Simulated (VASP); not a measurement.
## RbCdF3: time-dependent DFT spectra

Which functionals bind an exciton in RbCdF3? The cell has space group Pm-3m, a computed entry that need not be the common form of this compound. The start is a computed cell from the Materials Project.

Program: VASP 6.6.1. Level of theory: LDA; plane waves and PAW (Cd, Rb_sv, F), in the first sound run; inputs show where later runs differ. Results are calculated unless marked as measured.

## Step 1: Starting point

Symmetry: Pm-3m, No. 221, cubic system. Conventional cell: a = 4.425 Å, b = 4.425 Å, c = 4.425 Å, α = 90.00°, β = 90.00°, γ = 90.00°. Nearest to Cd lie 6 F at 2.21 Å. Rb has 12 F at 3.13 Å nearest. F has 2 Cd at 2.21 Å and 4 Rb at 3.13 Å nearest. Farther neighbours and most contacts between anions are not listed.

## Step 2: Relaxation

The atoms are relaxed first inside the given cell, which is kept (ISIF = 2), since band edges depend on the positions.

Input file INCAR:

```
SYSTEM = RbCdF3
PREC = Accurate
ENCUT = 520
EDIFF = 1E-06
NELM = 100
ISMEAR = 0
SIGMA = 0.05
LREAL = .FALSE.
ALGO = Normal
GGA = CA
NBANDS = 27
LWAVE = .FALSE.
LCHARG = .FALSE.
KPAR = 4
IBRION = 2
NSW = 60
ISIF = 2
EDIFFG = -0.01
```

Input file POSCAR:

```
RbCdF3
1.0
    4.4249807300      0.0000000000      0.0000000000
    0.0000000000      4.4249807300      0.0000000000
    0.0000000000      0.0000000000      4.4249807300
Cd Rb F
1 1 3
Direct
    0.5000000000      0.5000000000      0.5000000000
    0.0000000000      0.0000000000      0.0000000000
    0.0000000000      0.5000000000      0.5000000000
    0.5000000000      0.0000000000      0.5000000000
    0.5000000000      0.5000000000      0.0000000000
```

Input file KPOINTS:

```
Automatic mesh
0
Gamma
5 5 5
0 0 0
```

PAW data sets: Cd, Rb_sv and F (PBE family, release 64).

On the command line:

```sh
> mpirun -np 4 vasp_std
```

What it wrote:

```text
[banner, memory and clock lines left out]
running    4 mpi-ranks, on    1 nodes
 distrk:  each k-point on    1 cores,    4 groups
 distr:  one band on    1 cores,    1 groups

 POSCAR found type information on POSCAR CdRbF
 POSCAR found :  3 types and       5 ions
|                                                                             |
|               ----> ADVICE to this user running VASP <----                  |
|                                                                             |
|     You enforced a specific xc type in the INCAR file but a different       |
|     [... a line on the potential file left out ...]
|     I HOPE YOU KNOW WHAT YOU ARE DOING!                                     |
|                                                                             |

 LDA part: xc-table for (Slater(with rela. corr.)+CA(PZ))
 , standard interpolation
 POSCAR, INCAR and KPOINTS ok, starting setup
 FFT: planning ... GRIDC
 FFT: planning ... GRID_SOFT
 FFT: planning ... GRID
 WAVECAR not read
 entering main loop
       N       E                     dE             d eps       ncg     rms          rms(c)
DAV:   1     0.310888639205E+03    0.31089E+03   -0.23364E+04   540   0.151E+03
DAV:   2    -0.512521985424E+01   -0.31601E+03   -0.30778E+03   632   0.355E+02
DAV:   3    -0.238197239465E+02   -0.18695E+02   -0.18626E+02   629   0.933E+01
DAV:   4    -0.242058482488E+02   -0.38612E+00   -0.38572E+00   842   0.109E+01
DAV:   5    -0.242084179214E+02   -0.25697E-02   -0.25696E-02   610   0.799E-01    0.113E+01
DAV:   6    -0.219798976611E+02    0.22285E+01   -0.79287E+00   723   0.361E+01    0.858E+00
DAV:   7    -0.219585379980E+02    0.21360E-01   -0.95266E-01   588   0.738E+00    0.558E+00
DAV:   8    -0.219148516509E+02    0.43686E-01   -0.35631E-01   587   0.437E+00    0.120E+00
DAV:   9    -0.218919635826E+02    0.22888E-01   -0.94711E-02   597   0.246E+00    0.172E-01
DAV:  10    -0.218923619953E+02   -0.39841E-03   -0.53622E-03   644   0.655E-01    0.120E-01
DAV:  11    -0.218924180509E+02   -0.56056E-04   -0.21919E-04   696   0.154E-01    0.762E-02
DAV:  12    -0.218924103664E+02    0.76845E-05   -0.20485E-04   585   0.117E-01    0.120E-02
DAV:  13    -0.218924094844E+02    0.88198E-06   -0.71182E-06   610   0.206E-02
   1 F= -.21892409E+02 E0= -.21892409E+02  d E =-.218924E+02
 curvature:   0.00 expect dE= 0.000E+00 dE for cont linesearch  0.000E+00
 trial: gam= 0.00000 g(F)=  0.000E+00 g(S)=  0.000E+00 ort = 0.000E+00 (trialstep = 0.100E+01)
 search vector abs. value=  0.100E-09
 reached required accuracy - stopping structural energy minimisation
```

The job ended after 17 s (4 MPI ranks of AMD EPYC 7R43, shared host; peak memory 0.6 GiB).

Lines that name or quote the potential files are left out of all logs, and their timing lines are given in words.

Parts of OUTCAR (step 2):

```text
ion  position               nearest neighbor table
   1  0.500  0.500  0.500-   3 2.21   4 2.21   5 2.21   5 2.21   4 2.21   3 2.21   2 3.83   2 3.83
                             2 3.83   2 3.83   2 3.83   2 3.83   2 3.83   2 3.83
   2  0.000  0.000  0.000-   3 3.13   4 3.13   5 3.13   3 3.13   4 3.13   3 3.13   5 3.13   3 3.13
                             4 3.13   5 3.13   4 3.13   5 3.13   1 3.83   1 3.83   1 3.83   1 3.83
   3  0.000  0.500  0.500-   1 2.21   1 2.21   2 3.13   2 3.13   2 3.13   2 3.13
   4  0.500  0.000  0.500-   1 2.21   1 2.21   2 3.13   2 3.13   2 3.13   2 3.13
   5  0.500  0.500  0.000-   1 2.21   1 2.21   2 3.13   2 3.13   2 3.13   2 3.13

  LATTYP: Found a simple cubic cell.
 ALAT       =     4.4249807300

 Subroutine GETGRP returns: Found 48 space group operations
 (whereof 48 operations were pure point group operations)

The static configuration has the point symmetry O_h .

 Found     10 irreducible k-points:

   k-points           NKPTS =     10   k-points in BZ     NKDIM =     10   number of bands    NBANDS=     27

   dimension x,y,z NGX =    36 NGY =   36 NGZ =   36
   dimension x,y,z NGXF=    72 NGYF=   72 NGZF=   72

   ENCUT  =  520.0 eV  38.22 Ry    6.18 a.u.   8.23  8.23  8.23*2*pi/ulx,y,z

   NELECT =      42.0000    total number of electrons

 k-points in reciprocal lattice and weights: Automatic mesh
   0.00000000  0.00000000  0.00000000       0.008
   0.20000000  0.00000000  0.00000000       0.048
   0.40000000  0.00000000  0.00000000       0.048
   0.20000000  0.20000000  0.00000000       0.096
   0.40000000  0.20000000  0.00000000       0.192
   0.40000000  0.40000000  0.00000000       0.096
   0.20000000  0.20000000  0.20000000       0.064
   0.40000000  0.20000000  0.20000000       0.192
   0.40000000  0.40000000  0.20000000       0.192
   0.40000000  0.40000000  0.40000000       0.064

 average (electrostatic) potential at core
       1 -39.7809       2 -37.5651       3 -78.3089       4 -78.3089       5 -78.3089

 E-fermi :  -1.8421

 k-point     1 :       0.0000    0.0000    0.0000
  band No.  band energies     occupation
    ...
     17      -3.5342      2.00000
     18      -3.5342      2.00000
     19      -3.3981      2.00000
     20      -3.3981      2.00000
     21      -3.3981      2.00000
     22       1.0425      0.00000
     23       6.0544      0.00000
     24       6.0544      0.00000
     25       6.8376      0.00000
     26       8.7490      0.00000
    ...

 k-point     2 :       0.2000    0.0000    0.0000
  band No.  band energies     occupation
    ...
     17      -3.5412      2.00000
     18      -3.5245      2.00000
     19      -3.5245      2.00000
     20      -3.3846      2.00000
     21      -3.3846      2.00000
     22       1.7240      0.00000
     23       6.1589      0.00000
     24       6.3231      0.00000
     25       7.1342      0.00000
     26       8.4567      0.00000
    ...

 k-point     3 :       0.4000    0.0000    0.0000
  band No.  band energies     occupation
    ...
     17      -3.5855      2.00000
     18      -3.5454      2.00000
     19      -3.5454      2.00000
     20      -3.3186      2.00000
     21      -3.3186      2.00000
     22       3.1946      0.00000
     23       5.3964      0.00000
     24       6.8012      0.00000
     25       8.1574      0.00000
     26       8.1574      0.00000
    ...

  Total       -1.9863352     -1.9863352     -1.9863352     -0.0000000      0.0000000      0.0000000
  in kB      -36.7306805    -36.7306805    -36.7306805     -0.0000000      0.0000000      0.0000000
  external PRESSURE =     -36.7306805 kB  Pullay stress =       0.0000000 kB

  energy-cutoff  :      520.00
  volume of cell :       86.64
      direct lattice vectors                 reciprocal lattice vectors
     4.424980730  0.000000000  0.000000000     0.225989685  0.000000000  0.000000000
     0.000000000  4.424980730  0.000000000     0.000000000  0.225989685  0.000000000
     0.000000000  0.000000000  4.424980730     0.000000000  0.000000000  0.225989685

 POSITION                                       TOTAL-FORCE (eV/Angst)
 -----------------------------------------------------------------------------------
      2.21249      2.21249      2.21249         0.000000      0.000000      0.000000
      0.00000      0.00000      0.00000         0.000000      0.000000      0.000000
      0.00000      2.21249      2.21249         0.000000      0.000000      0.000000
      2.21249      0.00000      2.21249         0.000000      0.000000      0.000000
      2.21249      2.21249      0.00000         0.000000      0.000000      0.000000
 -----------------------------------------------------------------------------------
    total drift:                                0.000000      0.000000      0.000000

  FREE ENERGIE OF THE ION-ELECTRON SYSTEM (eV)
  ---------------------------------------------------
  free  energy   TOTEN  =       -21.8924094844 eV

  energy  without entropy=      -21.8924094844  energy(sigma->0) =      -21.89240948

 reached required accuracy - stopping structural energy minimisation

[... 3 further parts left out ...]
```

CONTCAR:

```
RbCdF3
   1.00000000000000
     4.4249807299999997    0.0000000000000000    0.0000000000000000
     0.0000000000000000    4.4249807299999997    0.0000000000000000
     0.0000000000000000    0.0000000000000000    4.4249807299999997
  Cd              Rb              F
     1     1     3
Direct
     0.5000000000000000    0.5000000000000000    0.5000000000000000
     0.0000000000000000    0.0000000000000000    0.0000000000000000
     0.0000000000000000    0.5000000000000000    0.5000000000000000
     0.5000000000000000    0.0000000000000000    0.5000000000000000
     0.5000000000000000    0.5000000000000000    0.0000000000000000
```

The PAW data sets were made with PBE, though LDA sets exist; this is a small mismatch. The run keeps the 48 symmetry operations of its start, so it cannot find a distortion of lower symmetry.

The forces vanish from the start, and no atom moves.

This step gave:

```
free energy (TOTEN) : -21.89 eV
Fermi energy        : -1.842 eV
pressure            : -3.673 GPa
```

The forces stay under 1e-4 eV/Å.

## Step 3: Ground state at LDA

Many-body steps start from the orbitals of a self-consistent run, here LDA. A small SIGMA keeps every occupation at zero or full.

Input file INCAR:

```
SYSTEM = RbCdF3
PREC = Accurate
ENCUT = 420
EDIFF = 1E-08
NELM = 100
ISMEAR = 0
SIGMA = 0.01
LREAL = .FALSE.
ALGO = Normal
GGA = CA
NBANDS = 27
LORBIT = 11
LWAVE = .TRUE.
LCHARG = .FALSE.
KPAR = 4
```

POSCAR is that of step 2.

Input file KPOINTS:

```
Automatic mesh
0
Gamma
4 4 4
0 0 0
```

On the command line:

```sh
> mpirun -np 4 vasp_std
```

What it wrote:

```text
[banner, memory and clock lines left out]
running    4 mpi-ranks, on    1 nodes
 distrk:  each k-point on    1 cores,    4 groups
 distr:  one band on    1 cores,    1 groups

 POSCAR found type information on POSCAR CdRbF
 POSCAR found :  3 types and       5 ions
 [... a notice as in an earlier step ...]

 LDA part: xc-table for (Slater(with rela. corr.)+CA(PZ))
 , standard interpolation
 POSCAR, INCAR and KPOINTS ok, starting setup
 FFT: planning ... GRIDC
 FFT: planning ... GRID_SOFT
 FFT: planning ... GRID
 WAVECAR not read
 entering main loop
       N       E                     dE             d eps       ncg     rms          rms(c)
DAV:   1     0.274957813234E+03    0.27496E+03   -0.20674E+04   540   0.128E+03
DAV:   2    -0.910039987888E+01   -0.28406E+03   -0.27560E+03   632   0.328E+02
DAV:   3    -0.238492217208E+02   -0.14749E+02   -0.14695E+02   656   0.815E+01
DAV:   4    -0.241418401406E+02   -0.29262E+00   -0.29236E+00   797   0.938E+00
DAV:   5    -0.241437541050E+02   -0.19140E-02   -0.19139E-02   649   0.758E-01    0.111E+01
DAV:   6    -0.219876105089E+02    0.21561E+01   -0.74133E+00   737   0.343E+01    0.856E+00
DAV:   7    -0.219517548672E+02    0.35856E-01   -0.86097E-01   587   0.671E+00    0.556E+00
DAV:   8    -0.219034249423E+02    0.48330E-01   -0.33102E-01   609   0.419E+00    0.117E+00
DAV:   9    -0.218827777133E+02    0.20647E-01   -0.86997E-02   597   0.231E+00    0.164E-01
DAV:  10    -0.218831686267E+02   -0.39091E-03   -0.49085E-03   646   0.618E-01    0.118E-01
DAV:  11    -0.218832274394E+02   -0.58813E-04   -0.21227E-04   696   0.155E-01    0.766E-02
DAV:  12    -0.218832183794E+02    0.90600E-05   -0.22385E-04   570   0.118E-01    0.117E-02
DAV:  13    -0.218832173693E+02    0.10101E-05   -0.74301E-06   610   0.206E-02    0.858E-03
DAV:  14    -0.218832171591E+02    0.21023E-06   -0.14937E-06   674   0.105E-02    0.769E-04
DAV:  15    -0.218832171683E+02   -0.92241E-08   -0.93532E-08   650   0.247E-03
   1 F= -.21883217E+02 E0= -.21883217E+02  d E =-.119307E-29
 writing wavefunctions
```

The job ended after 8.6 s (4 MPI ranks; peak memory 0.51 GiB; 32 s of CPU time).

OUTCAR, selected parts (step 3):

```text
The static configuration has the point symmetry O_h .

 Found     10 irreducible k-points:

   dimension x,y,z NGX =    30 NGY =   30 NGZ =   30
   dimension x,y,z NGXF=    60 NGYF=   60 NGZF=   60

   ENCUT  =  420.0 eV  30.87 Ry    5.56 a.u.   7.39  7.39  7.39*2*pi/ulx,y,z

   NELECT =      42.0000    total number of electrons

 E-fermi :  -1.7770

 k-point     1 :       0.0000    0.0000    0.0000
  band No.  band energies     occupation
    ...
     17      -3.5571      2.00000
     18      -3.5571      2.00000
     19      -3.4141      2.00000
     20      -3.4141      2.00000
     21      -3.4141      2.00000
     22       1.0406      0.00000
     23       6.0542      0.00000
     24       6.0542      0.00000
     25       6.8378      0.00000
     26       8.7487      0.00000
    ...

 k-point     2 :       0.2500    0.0000    0.0000
  band No.  band energies     occupation
    ...
     17      -3.5985      2.00000
     18      -3.5458      2.00000
     19      -3.5458      2.00000
     20      -3.3870      2.00000
     21      -3.3870      2.00000
     22       2.0591      0.00000
     23       6.0568      0.00000
     24       6.4497      0.00000
     25       7.4231      0.00000
     26       8.3622      0.00000
    ...

  Total       -4.3612117     -4.3612117     -4.3612117     -0.0000000      0.0000000      0.0000000
  in kB      -80.6461429    -80.6461429    -80.6461429     -0.0000000      0.0000000      0.0000000
  external PRESSURE =     -80.6461429 kB  Pullay stress =       0.0000000 kB

  energy-cutoff  :      420.00
  volume of cell :       86.64
      direct lattice vectors                 reciprocal lattice vectors
     4.424980730  0.000000000  0.000000000     0.225989685  0.000000000  0.000000000
     0.000000000  4.424980730  0.000000000     0.000000000  0.225989685  0.000000000
     0.000000000  0.000000000  4.424980730     0.000000000  0.000000000  0.225989685

 POSITION                                       TOTAL-FORCE (eV/Angst)
 -----------------------------------------------------------------------------------
      2.21249      2.21249      2.21249         0.000000      0.000000      0.000000
      0.00000      0.00000      0.00000         0.000000      0.000000      0.000000
      0.00000      2.21249      2.21249         0.000000      0.000000      0.000000
      2.21249      0.00000      2.21249         0.000000      0.000000      0.000000
      2.21249      2.21249      0.00000         0.000000      0.000000      0.000000
 -----------------------------------------------------------------------------------
    total drift:                                0.000000      0.000000     -0.000000

  FREE ENERGIE OF THE ION-ELECTRON SYSTEM (eV)
  ---------------------------------------------------
  free  energy   TOTEN  =       -21.8832171683 eV

  energy  without entropy=      -21.8832171683  energy(sigma->0) =      -21.88321717

 total charge
# of ion       s       p       d       tot
------------------------------------------
    1        0.272   0.242   9.694  10.208
    2        1.929   5.361   0.016   7.306
    3        1.751   4.325   0.000   6.076
    4        1.751   4.325   0.000   6.076
    5        1.751   4.325   0.000   6.076
--------------------------------------------------
tot          7.453  18.579   9.710  35.741

[... 4 parts as in an earlier step ...]

[... 6 further parts left out ...]
```

The gap is read on the k-mesh alone, so it is an upper bound where the band edges lie off the mesh.

A gap read on the k-mesh alone can miss the band edges.

Numbers from this step:

| Quantity | Value |
| --- | --- |
| free energy (TOTEN) | -21.88 eV |
| Fermi energy | -1.777 eV |
| pressure | -8.065 GPa |
| gap on the k-mesh | 2.895 eV |
| least direct gap on the k-mesh | 4.455 eV |

## Step 4: Empty bands, functional LDA

ALGO = Exact diagonalises the converged Hamiltonian in one step, and LOPTICS writes the k-derivatives of the orbitals (WAVEDER), which give the transition dipoles.

Input file INCAR:

```
SYSTEM = RbCdF3
PREC = Accurate
ENCUT = 420
ISMEAR = 0
SIGMA = 0.01
LREAL = .FALSE.
GGA = CA
NBANDS = 40
ALGO = Exact
NELM = 1
LWAVE = .TRUE.
LCHARG = .FALSE.
LOPTICS = .TRUE.
NEDOS = 1000
CSHIFT = 0.1
```

POSCAR is that of step 3.

KPOINTS is that of step 3.

On the command line:

```sh
> mpirun -np 4 vasp_std
```

What it wrote:

```text
[banner, memory and clock lines left out]
running    4 mpi-ranks, on    1 nodes
 distrk:  each k-point on    4 cores,    1 groups
 distr:  one band on    1 cores,    4 groups

 POSCAR found type information on POSCAR CdRbF
 POSCAR found :  3 types and       5 ions
 [... a notice as in an earlier step ...]

 LDA part: xc-table for (Slater(with rela. corr.)+CA(PZ))
 , standard interpolation
 found WAVECAR, reading the header
  number of bands has changed, file:    27 present:    40
  trying to continue reading WAVECAR, but it might fail
 POSCAR, INCAR and KPOINTS ok, starting setup
 FFT: planning ... GRIDC
 FFT: planning ... GRID_SOFT
 FFT: planning ... GRID
 reading WAVECAR
 random initialization beyond band           27
 the WAVECAR file was read successfully
 initial charge from wavefunction
 entering main loop
       N       E                     dE             d eps       ncg     rms          rms(c)
DIA:   1    -0.218832171913E+02   -0.21883E+02    0.00000E+00     0   0.000E+00
   1 F= -.21883217E+02 E0= -.21883217E+02  d E =-.125627E-13
 writing wavefunctions
 optical routines
 imaginary and real dielectric function
 recalculating local potential from charge density
 direction            1
 direction            2
 direction            3
```

The job ended after 51 s (4 MPI ranks; peak memory 1.1 GiB; 3.3 min of CPU time).

Parts of OUTCAR (step 4):

```text
The static configuration has the point symmetry O_h .

 Found     10 irreducible k-points:

   k-points           NKPTS =     10   k-points in BZ     NKDIM =     10   number of bands    NBANDS=     40

   NELECT =      42.0000    total number of electrons

 E-fermi :  -1.8056

 k-point     1 :       0.0000    0.0000    0.0000
  band No.  band energies     occupation
    ...
     17      -3.5567      2.00000
     18      -3.5567      2.00000
     19      -3.4137      2.00000
     20      -3.4137      2.00000
     21      -3.4137      2.00000
     22       1.0407      0.00000
     23       6.0542      0.00000
     24       6.0542      0.00000
     25       6.8378      0.00000
     26       8.7487      0.00000
    ...

 k-point     2 :       0.2500    0.0000    0.0000
  band No.  band energies     occupation
    ...
     17      -3.5982      2.00000
     18      -3.5455      2.00000
     19      -3.5455      2.00000
     20      -3.3866      2.00000
     21      -3.3866      2.00000
     22       2.0592      0.00000
     23       6.0569      0.00000
     24       6.4497      0.00000
     25       7.4231      0.00000
     26       8.3622      0.00000
    ...

  Total       -4.3712669     -4.3712669     -4.3712669      0.0000000      0.0000000     -0.0000000
  in kB      -80.8320797    -80.8320797    -80.8320797      0.0000000      0.0000000     -0.0000000
  external PRESSURE =     -80.8320797 kB  Pullay stress =       0.0000000 kB

  FREE ENERGIE OF THE ION-ELECTRON SYSTEM (eV)
  ---------------------------------------------------
  free  energy   TOTEN  =       -21.8832171913 eV

  energy  without entropy=      -21.8832171913  energy(sigma->0) =      -21.88321719

 plasma frequency squared (from intraband transitions) (eV^2)
  --------------------------------------------------------------------------------------
       0.000      -0.000      -0.000
       0.000       0.000      -0.000
       0.000       0.000       0.000

[... 8 parts as in an earlier step ...]

[... 5 further parts left out ...]
```

Numbers from this step:

- least direct gap on the k-mesh: 4.454 eV

WAVECAR now holds 40 bands for 42 electrons. Its independent-particle dielectric tensor has xx, yy, zz = 2.4, 2.4, 2.4 on this mesh, which isn't tested for convergence in mesh or bands and lacks local fields.

[end of part 1 of 5]

[Lines on the potential files, build, host, timing and source positions are cut from VASP's logs without a mark.]

[Logs are printed without paths, hosts, clocks, repeated set-up lines and the standing remarks that a program may print on its own settings, such as how far it seeks lower states.]

[Hosts, paths, dates, database ids (printed as entryN), source tags and the programs' standing remarks are cut or masked in the printed files.]

[Pressures printed for these runs are not shown converged in the cutoff: they can be off by several GPa and have the wrong sign.]

[In band tables of VASP the shares of atoms and orbitals are scaled to a sum of 1 inside the atoms' spheres.]
